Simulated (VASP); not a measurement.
# MoSe2 with PBE + D3(BJ): from relaxation to properties

How well does PBE + D3(BJ) reproduce what experiment finds for MoSe2? The cell is relaxed first, and properties follow on it. The steps: relaxing cell and atoms (PBE + D3(BJ)), second relaxation, single point with fields (PBE + D3(BJ)), bands along the symmetry lines (PBE + D3(BJ)), density of states (PBE + D3(BJ)), vibrations at Γ (PBE + D3(BJ)), response to an electric field (PBE + D3(BJ)), independent-particle dielectric function (PBE + D3(BJ)), core levels (PBE + D3(BJ)), bands along the symmetry lines (PBE + D3(BJ) + SOC), bands along the symmetry lines (HSE06) and band structure (TB-mBJ). The start is a cell from a database of measured crystal structures.

Program: VASP 6.6.1. Level of theory: PBE with D3(BJ); plane waves and PAW (Mo_sv, Se), in the first sound run; inputs show where later runs differ. Results are calculated unless marked as measured.

**Measured values to reproduce.**

“Emergence of superconductivity in (NH3)yMxMoSe2 (M: Li, Na and K)” (2016, pmc:4941414) reports for MoSe2, 2H hexagonal, by single-crystal XRD (crystal separated from a vapour-transport-grown agglomeration): lattice constant a (a of pristine MoSe2) 3.289 ± 0.007 Å [piece separated from a vapour-transport agglomeration; fairly large uncertainty]; lattice constant c (c of pristine MoSe2) 12.96 ± 0.03 Å [piece separated from a vapour-transport agglomeration; fairly large uncertainty].

“Raman Scattering with infrared excitation resonant with MoSe2 indirect band gap” (2022, arxiv:2208.02505) reports for MoSe2, 2H, by FTIR transmission, Tauc procedure (commercial single crystal, 300 K): band gap (indirect gap from Tauc analysis of absorbance) 1.16 ± 0.02 eV [Tauc extrapolation of absorbance; indirect phonon-assisted edge, differs from the PL …]; Raman mode (A1g) 243.5 cm⁻¹; Raman mode (E2g(1)) 285 cm⁻¹.

The database entry behind the starting cell has ideal inner coordinates that were not refined, so it need not match the best structure at ambient conditions.

## 1. The starting structure

Before any relaxation, the start is as follows. Symmetry: P6_3/mmc, No. 194, hexagonal system. The conventional cell has a = 3.288 Å, b = 3.288 Å, c = 12.900 Å, α = 90.00°, β = 90.00°, γ = 120.00°. Nearest to Mo lie 6 Se at 2.49 Å. Nearest to Se lie 3 Mo at 2.49 Å. Farther neighbours and most contacts between anions are not listed.

As a file:

```cif
data_structure
_symmetry_space_group_name_H-M 'P6_3/mmc'
_symmetry_Int_Tables_number 194
_cell_length_a 3.2880
_cell_length_b 3.2880
_cell_length_c 12.9000
_cell_angle_alpha 90.000
_cell_angle_beta 90.000
_cell_angle_gamma 120.000
_cell_volume 120.78
loop_
_atom_site_label
_atom_site_type_symbol
_atom_site_symmetry_multiplicity
_atom_site_Wyckoff_symbol
_atom_site_fract_x
_atom_site_fract_y
_atom_site_fract_z
_atom_site_occupancy
Mo1 Mo 2 c 0.33333 0.66667 0.25000 1
Se1 Se 4 f 0.33333 0.66667 0.62500 1
```

## 2. Relaxing cell and atoms (PBE + D3(BJ))

The start need not lie at this functional's minimum. ISIF = 3 frees volume, shape and positions, and EDIFFG sets the threshold on forces and stress at which the search stops. PBE, the usual starting point, adds the gradient of the density. A dispersion term adds the long-range attraction that semilocal functionals lack. D3 with Becke-Johnson damping keeps a finite attraction at short range.

Input file INCAR:

```
SYSTEM = MoSe2
PREC = Accurate
ENCUT = 400
EDIFF = 1E-06
NELM = 100
ISMEAR = 0
SIGMA = 0.05
LREAL = .FALSE.
ALGO = Normal
GGA = PE
IVDW = 12
NBANDS = 32
LASPH = .TRUE.
LORBIT = 11
LWAVE = .FALSE.
LCHARG = .FALSE.
KPAR = 4
IBRION = 2
NSW = 60
ISIF = 3
EDIFFG = -0.01
```

Input file POSCAR:

```
MoSe2
1.0
    3.2880000000      0.0000000000      0.0000000000
   -1.6440000000      2.8474915276      0.0000000000
    0.0000000000      0.0000000000     12.9000000000
Mo Se
2 4
Direct
    0.3333333333      0.6666666667      0.2500000000
    0.6666666667      0.3333333333      0.7500000000
    0.3333333333      0.6666666667      0.6250000000
    0.6666666667      0.3333333333      0.1250000000
    0.3333333333      0.6666666667      0.8750000000
    0.6666666667      0.3333333333      0.3750000000
```

Input file KPOINTS:

```
Automatic mesh
0
Gamma
8 8 2
0 0 0
```

The projector-augmented-wave data sets are Mo_sv and Se (PBE family, release 64).

The run is started by

```
$ mpirun -np 4 vasp_std
```

What it wrote:

```text
[banner, memory and clock lines left out]
running    4 mpi-ranks, on    1 nodes
 distrk:  each k-point on    1 cores,    4 groups
 distr:  one band on    1 cores,    1 groups

 POSCAR found type information on POSCAR MoSe
 POSCAR found :  2 types and       6 ions
 LDA part: xc-table for (Slater+PW92), standard interpolation
 POSCAR, INCAR and KPOINTS ok, starting setup
 FFT: planning ... GRIDC
 FFT: planning ... GRID_SOFT
 FFT: planning ... GRID
 WAVECAR not read
 entering main loop
       N       E                     dE             d eps       ncg     rms          rms(c)
DAV:   1     0.380079286081E+03    0.38008E+03   -0.25515E+04  1448   0.123E+03
DAV:   2    -0.225321310417E+02   -0.40261E+03   -0.39161E+03  1592   0.341E+02
DAV:   3    -0.412359917450E+02   -0.18704E+02   -0.18533E+02  1624   0.664E+01
DAV:   4    -0.415654136514E+02   -0.32942E+00   -0.32836E+00  1560   0.849E+00
DAV:   5    -0.415726660719E+02   -0.72524E-02   -0.72479E-02  1640   0.109E+00    0.272E+01
DAV:   6    -0.403174733900E+02    0.12552E+01   -0.12517E+01  1384   0.193E+01    0.795E+00
DAV:   7    -0.400234550616E+02    0.29402E+00   -0.73160E+00  1376   0.131E+01    0.705E+00
DAV:   8    -0.397151915871E+02    0.30826E+00   -0.11337E+00  1584   0.587E+00    0.172E+00
DAV:   9    -0.397191310080E+02   -0.39394E-02   -0.10195E-01  1656   0.157E+00    0.919E-01
DAV:  10    -0.397159629682E+02    0.31680E-02   -0.22623E-02  1608   0.906E-01    0.114E-01
DAV:  11    -0.397161335616E+02   -0.17059E-03   -0.75528E-04  1584   0.149E-01    0.574E-02
DAV:  12    -0.397161281791E+02    0.53825E-05   -0.36824E-04  1624   0.108E-01    0.256E-02
DAV:  13    -0.397161441018E+02   -0.15923E-04   -0.37035E-05  1392   0.286E-02    0.157E-02
DAV:  14    -0.397161454565E+02   -0.13547E-05   -0.11599E-05  1504   0.170E-02    0.344E-03
DAV:  15    -0.397161455159E+02   -0.59377E-07   -0.25234E-07   976   0.276E-03
   1 F= -.42534053E+02 E0= -.42534053E+02  d E =-.425341E+02
 curvature:   0.00 expect dE= 0.000E+00 dE for cont linesearch  0.000E+00
 trial: gam= 0.00000 g(F)=  0.254E+00 g(S)=  0.343E+00 ort = 0.000E+00 (trialstep = 0.100E+01)
 search vector abs. value=  0.597E+00
 bond charge predicted
       N       E                     dE             d eps       ncg     rms          rms(c)
DAV:   1    -0.439189706724E+02   -0.42028E+01   -0.91782E+01  1304   0.716E+01    0.156E+01
DAV:   2    -0.429160803480E+02    0.10029E+01   -0.54615E+01  1480   0.397E+01    0.957E+00
DAV:   3    -0.398089680264E+02    0.31071E+01   -0.12932E+01  1440   0.153E+01    0.379E+00
DAV:   4    -0.397493814829E+02    0.59587E-01   -0.85088E-01  1424   0.396E+00    0.202E+00
DAV:   5    -0.397099735196E+02    0.39408E-01   -0.23363E-01  1464   0.272E+00    0.474E-01
DAV:   6    -0.397097312009E+02    0.24232E-03   -0.16477E-02  1600   0.690E-01    0.244E-01
DAV:   7    -0.397099442474E+02   -0.21305E-03   -0.56667E-04  1496   0.109E-01    0.142E-01
DAV:   8    -0.397099334589E+02    0.10789E-04   -0.79700E-04  1680   0.124E-01    0.334E-02
DAV:   9    -0.397099441971E+02   -0.10738E-04   -0.42264E-05  1592   0.338E-02    0.962E-03
DAV:  10    -0.397099487799E+02   -0.45828E-05   -0.74781E-06  1336   0.148E-02    0.694E-03
DAV:  11    -0.397099491021E+02   -0.32218E-06   -0.54157E-07   872   0.374E-03
   2 F= -.42318894E+02 E0= -.42318894E+02  d E =0.215159E+00
[... from here on, the cycles between the ionic steps are left out ...]
   3 F= -.42637344E+02 E0= -.42637344E+02  d E =-.103291E+00
   4 F= -.42637494E+02 E0= -.42637494E+02  d E =-.103441E+00
   5 F= -.42655433E+02 E0= -.42655433E+02  d E =-.179387E-01
   6 F= -.42656406E+02 E0= -.42656406E+02  d E =-.189120E-01
   7 F= -.42662599E+02 E0= -.42662599E+02  d E =-.619268E-02
   8 F= -.42676786E+02 E0= -.42676786E+02  d E =-.203798E-01
   9 F= -.42678926E+02 E0= -.42678926E+02  d E =-.225195E-01
  10 F= -.42682995E+02 E0= -.42682995E+02  d E =-.265889E-01
 curvature:  -3.21 expect dE=-0.298E-03 dE for cont linesearch -0.566E-04
 ZBRENT: interpolating
 opt :   6.7881  next Energy=   -42.683046 (dE=-0.266E-01)
 bond charge predicted
       N       E                     dE             d eps       ncg     rms          rms(c)
DAV:   1    -0.397981541541E+02    0.19628E-02   -0.62557E-02  1280   0.154E+00    0.263E-01
DAV:   2    -0.397972123611E+02    0.94179E-03   -0.12386E-02  1448   0.630E-01    0.158E-01
DAV:   3    -0.397967079627E+02    0.50440E-03   -0.22378E-03  1344   0.217E-01    0.496E-02
DAV:   4    -0.397966556164E+02    0.52346E-04   -0.36624E-04  1288   0.105E-01    0.272E-02
DAV:   5    -0.397966587448E+02   -0.31284E-05   -0.11330E-05  1544   0.162E-02    0.166E-02
DAV:   6    -0.397966591954E+02   -0.45059E-06   -0.35325E-06  1160   0.920E-03
  11 F= -.42683062E+02 E0= -.42683062E+02  d E =-.266561E-01
 curvature:  -2.90 expect dE=-0.128E-03 dE for cont linesearch -0.818E-05
 trial: gam=-0.02112 g(F)=  0.150E-04 g(S)=  0.292E-04 ort = 0.157E-03 (trialstep = 0.209E+01)
 search vector abs. value=  0.415E-04
 reached required accuracy - stopping structural energy minimisation
```

The job ended after 89 s (4 MPI ranks of Intel Xeon Platinum 8488C (Sapphire Rapids), shared host; peak memory 0.95 GiB).

Lines that name or quote the potential files are left out of all logs, and their timing lines are given in words.

Parts of OUTCAR (step 2):

```text
ion  position               nearest neighbor table
   1  0.333  0.667  0.250-   4 2.49   6 2.49   4 2.49   6 2.49   4 2.49   6 2.49
   2  0.667  0.333  0.750-   3 2.49   5 2.49   3 2.49   5 2.49   3 2.49   5 2.49
   3  0.333  0.667  0.625-   2 2.49   2 2.49   2 2.49
   4  0.667  0.333  0.125-   1 2.49   1 2.49   1 2.49
   5  0.333  0.667  0.875-   2 2.49   2 2.49   2 2.49
   6  0.667  0.333  0.375-   1 2.49   1 2.49   1 2.49

  LATTYP: Found a hexagonal cell.
 ALAT       =     3.2880000000
 C/A-ratio  =     3.9233576642

 Subroutine GETGRP returns: Found 24 space group operations
 (whereof 12 operations were pure point group operations)

The static configuration has the point symmetry D_3d.
 The point group associated with its full space group is D_6h.

 Found     20 irreducible k-points:

   k-points           NKPTS =     20   k-points in BZ     NKDIM =     20   number of bands    NBANDS=     32

   dimension x,y,z NGX =    24 NGY =   24 NGZ =   84
   dimension x,y,z NGXF=    48 NGYF=   48 NGZF=  168

   ENCUT  =  400.0 eV  29.40 Ry    5.42 a.u.   5.36  5.36 21.04*2*pi/ulx,y,z

   NELECT =      52.0000    total number of electrons

 k-points in reciprocal lattice and weights: Automatic mesh
   0.00000000  0.00000000  0.00000000       0.008
   0.12500000  0.00000000  0.00000000       0.047
   0.25000000  0.00000000  0.00000000       0.047
   0.37500000  0.00000000  0.00000000       0.047
   0.50000000  0.00000000  0.00000000       0.023
   0.12500000  0.12500000  0.00000000       0.047
   0.25000000  0.12500000  0.00000000       0.094
   0.37500000  0.12500000  0.00000000       0.094
   0.25000000  0.25000000  0.00000000       0.047
[...]
0.25000000  0.25000000  0.50000000       0.047
   0.37500000  0.25000000  0.50000000       0.047

 Edisp (eV)   -2.88288

 average (electrostatic) potential at core
       1 -75.1684       2 -75.1684       3 -51.7599       4 -51.7599       5 -51.7599
       6 -51.7599

 E-fermi :   6.9981

 k-point     1 :       0.0000    0.0000    0.0000
  band No.  band energies     occupation
    ...
     22       5.2984      2.00000
     23       5.2984      2.00000
     24       5.5700      2.00000
     25       6.1189      2.00000
     26       6.7814      2.00000
     27       9.2386      0.00000
     28       9.2386      0.00000
     29       9.3307      0.00000
     30       9.3307      0.00000
     31       9.3762      0.00000
    ...

 k-point     2 :       0.1250    0.0000    0.0000
  band No.  band energies     occupation
    ...
     22       4.9694      2.00000
     23       5.2284      2.00000
     24       5.6183      2.00000
     25       6.1885      2.00000
     26       6.3778      2.00000
     27       8.7162      0.00000
     28       8.8328      0.00000
     29       9.0081      0.00000
     30       9.0356      0.00000
     31       9.0358      0.00000
    ...

 k-point     3 :       0.2500    0.0000    0.0000
  band No.  band energies     occupation
    ...
     22       4.9667      2.00000
     23       5.0736      2.00000
     24       5.4226      2.00000
     25       5.4538      2.00000
     26       5.5695      2.00000
     27       7.9057      0.00000
     28       8.4901      0.00000
     29       8.7362      0.00000
     30       8.8083      0.00000
     31       8.8116      0.00000
    ...

 Edisp (eV)   -2.88640

  Total       0.03633     0.03633     0.03152     0.00000     0.00000     0.00000
  in kB       0.49352     0.49352     0.42814     0.00000     0.00000     0.00000
  external pressure =        0.47 kB  Pullay stress =        0.00 kB

  energy-cutoff  :      400.00
  volume of cell :      117.95
      direct lattice vectors                 reciprocal lattice vectors
     3.275266400  0.000000000  0.000000000     0.305318676  0.176275820  0.000000000
    -1.637633200  2.836463906 -0.000000000    -0.000000000  0.352551639  0.000000000
    -0.000000000 -0.000000000 12.696634400    -0.000000000  0.000000000  0.078761030

 POSITION                                       TOTAL-FORCE (eV/Angst)
 -----------------------------------------------------------------------------------
     -0.00000      1.89098      3.17416        -0.000000      0.000000     -0.000000
      1.63763      0.94549      9.52248         0.000000     -0.000000     -0.000000
     -0.00000      1.89098      7.84671         0.000000      0.000000     -0.008816
      1.63763      0.94549      1.49839        -0.000000      0.000000     -0.008816
     -0.00000      1.89098     11.19824         0.000000      0.000000      0.008816
      1.63763      0.94549      4.84992        -0.000000      0.000000      0.008816
 -----------------------------------------------------------------------------------
    total drift:                               -0.000000      0.000000     -0.000000

  FREE ENERGIE OF THE ION-ELECTRON SYSTEM (eV)
  ---------------------------------------------------
  free  energy   TOTEN  =       -42.6830623578 eV

  energy  without entropy=      -42.6830623578  energy(sigma->0) =      -42.68306236

 reached required accuracy - stopping structural energy minimisation

 total charge
# of ion       s       p       d       tot
------------------------------------------
    1        2.275   6.188   3.958  12.420
    2        2.275   6.188   3.958  12.420
    3        1.481   2.330   0.066   3.877
    4        1.481   2.330   0.066   3.877
    5        1.481   2.330   0.066   3.877
    6        1.481   2.330   0.066   3.877
--------------------------------------------------
tot         10.473  21.697   8.179  40.349

[... 3 further parts left out ...]
```

CONTCAR:

```
MoSe2
   1.00000000000000
     3.2752663999363270    0.0000000000000000    0.0000000000000000
    -1.6376331999681635    2.8364639064637713   -0.0000000000000000
    -0.0000000000000000   -0.0000000000000000   12.6966344002261433
  Mo              Se
     2     4
Direct
     0.3333333332999970    0.6666666667000030    0.2500000000000000
     0.6666666667000030    0.3333333332999970    0.7500000000000000
     0.3333333332999970    0.6666666667000030    0.6180149227072723
     0.6666666667000030    0.3333333332999970    0.1180149227072722
     0.3333333332999970    0.6666666667000030    0.8819850772927277
     0.6666666667000030    0.3333333332999970    0.3819850772927278
```

The gap is read on the k-mesh alone, so it is an upper bound where the band edges lie off the mesh. The run keeps the 24 symmetry operations of its start, so it cannot find a distortion of lower symmetry.

The steps of the relaxation:

| step | energy less that of the first step (eV) | largest force (eV/Å) | pressure (GPa) | volume (Å³) |
| --- | --- | --- | --- | --- |
| 1 | 0.0000 | 1.1467 | 4.26 | 120.78 |
| 2 | 0.2152 | 1.2318 | -9.18 | 130.34 |
| 3 | -0.1033 | 0.1692 | -1.35 | 124.09 |
| 4 | -0.1034 | 0.2012 | -1.16 | 123.97 |
| 5 | -0.1214 | 0.1348 | -0.30 | 122.13 |
| 6 | -0.1224 | 0.1164 | -0.04 | 121.61 |
| 7 | -0.1285 | 0.1016 | -0.06 | 121.11 |
| 8 | -0.1427 | 0.0565 | -0.08 | 119.64 |
| 9 | -0.1449 | 0.0464 | 0.17 | 116.67 |
| 10 | -0.1489 | 0.0140 | 0.06 | 118.09 |
| 11 | -0.1490 | 0.0088 | 0.05 | 117.95 |

| conventional cell, symmetrised | before | after | change |
| --- | --- | --- | --- |
| a (Å) | 3.288 | 3.275 | -0.4 % |
| b (Å) | 3.288 | 3.275 | -0.4 % |
| c (Å) | 12.900 | 12.697 | -1.6 % |
| volume (Å³/atom) | 20.13 | 19.66 | -2.3 % |

The atoms that moved most (Å, as changes of fractional coordinates times the final cell):

| atom | dx | dy | dz | length |
| --- | --- | --- | --- | --- |
| Se4 | 0.000 | 0.000 | -0.089 | 0.089 |
| Se3 | 0.000 | 0.000 | -0.089 | 0.089 |
| Se6 | 0.000 | 0.000 | 0.089 | 0.089 |
| Se5 | 0.000 | 0.000 | 0.089 | 0.089 |

Final coordinates:

```cif
data_structure
_symmetry_space_group_name_H-M 'P 1'
_symmetry_Int_Tables_number 1
_cell_length_a 3.2753
_cell_length_b 3.2753
_cell_length_c 12.6966
_cell_angle_alpha 90.000
_cell_angle_beta 90.000
_cell_angle_gamma 120.000
_cell_volume 117.95
loop_
_atom_site_label
_atom_site_type_symbol
_atom_site_fract_x
_atom_site_fract_y
_atom_site_fract_z
_atom_site_occupancy
Mo1 Mo 0.33333 0.66667 0.25000 1
Mo2 Mo 0.66667 0.33333 0.75000 1
Se3 Se 0.33333 0.66667 0.61801 1
Se4 Se 0.66667 0.33333 0.11801 1
Se5 Se 0.33333 0.66667 0.88199 1
Se6 Se 0.66667 0.33333 0.38199 1
```

This step gave:

| Quantity | Value |
| --- | --- |
| electrons | 52 |
| bands | 32 |
| irreducible k-points | 20 |
| symmetry operations | 24 |
| free energy (TOTEN) | -42.68 eV |
| Fermi energy | 6.998 eV |
| pressure | 0.04717 GPa |
| metallic | no |
| valence top at k | 0, 0, 0 |
| conduction bottom at k | 0.25, 0.125, 0 |
| least direct gap at k | 0.375, 0.25, 0 |
| SCF cycles over all ionic steps | 98 |
| gap on the k-mesh | 0.8224 eV |
| least direct gap on the k-mesh | 1.654 eV |

It ends with a largest force of 0.009 eV/Å and a pressure of 0.05 GPa. The volume lies -2.3 % from that of the database's start, which holds the thermal and zero-point expansion of its experiment.

[end of part 1 of 9]

[Lines on the potential files, build, host, timing and source positions are cut from VASP's logs without a mark.]

[Logs are printed without paths, hosts, clocks, repeated set-up lines and the standing remarks that a program may print on its own settings, such as how far it seeks lower states.]

[Hosts, paths, dates, database ids (printed as entryN), source tags and the programs' standing remarks are cut or masked in the printed files.]

[A measured line is paired with the nearest computed mode of its activity, which favours agreement.]

[In band tables of VASP the shares of atoms and orbitals are scaled to a sum of 1 inside the atoms' spheres.]
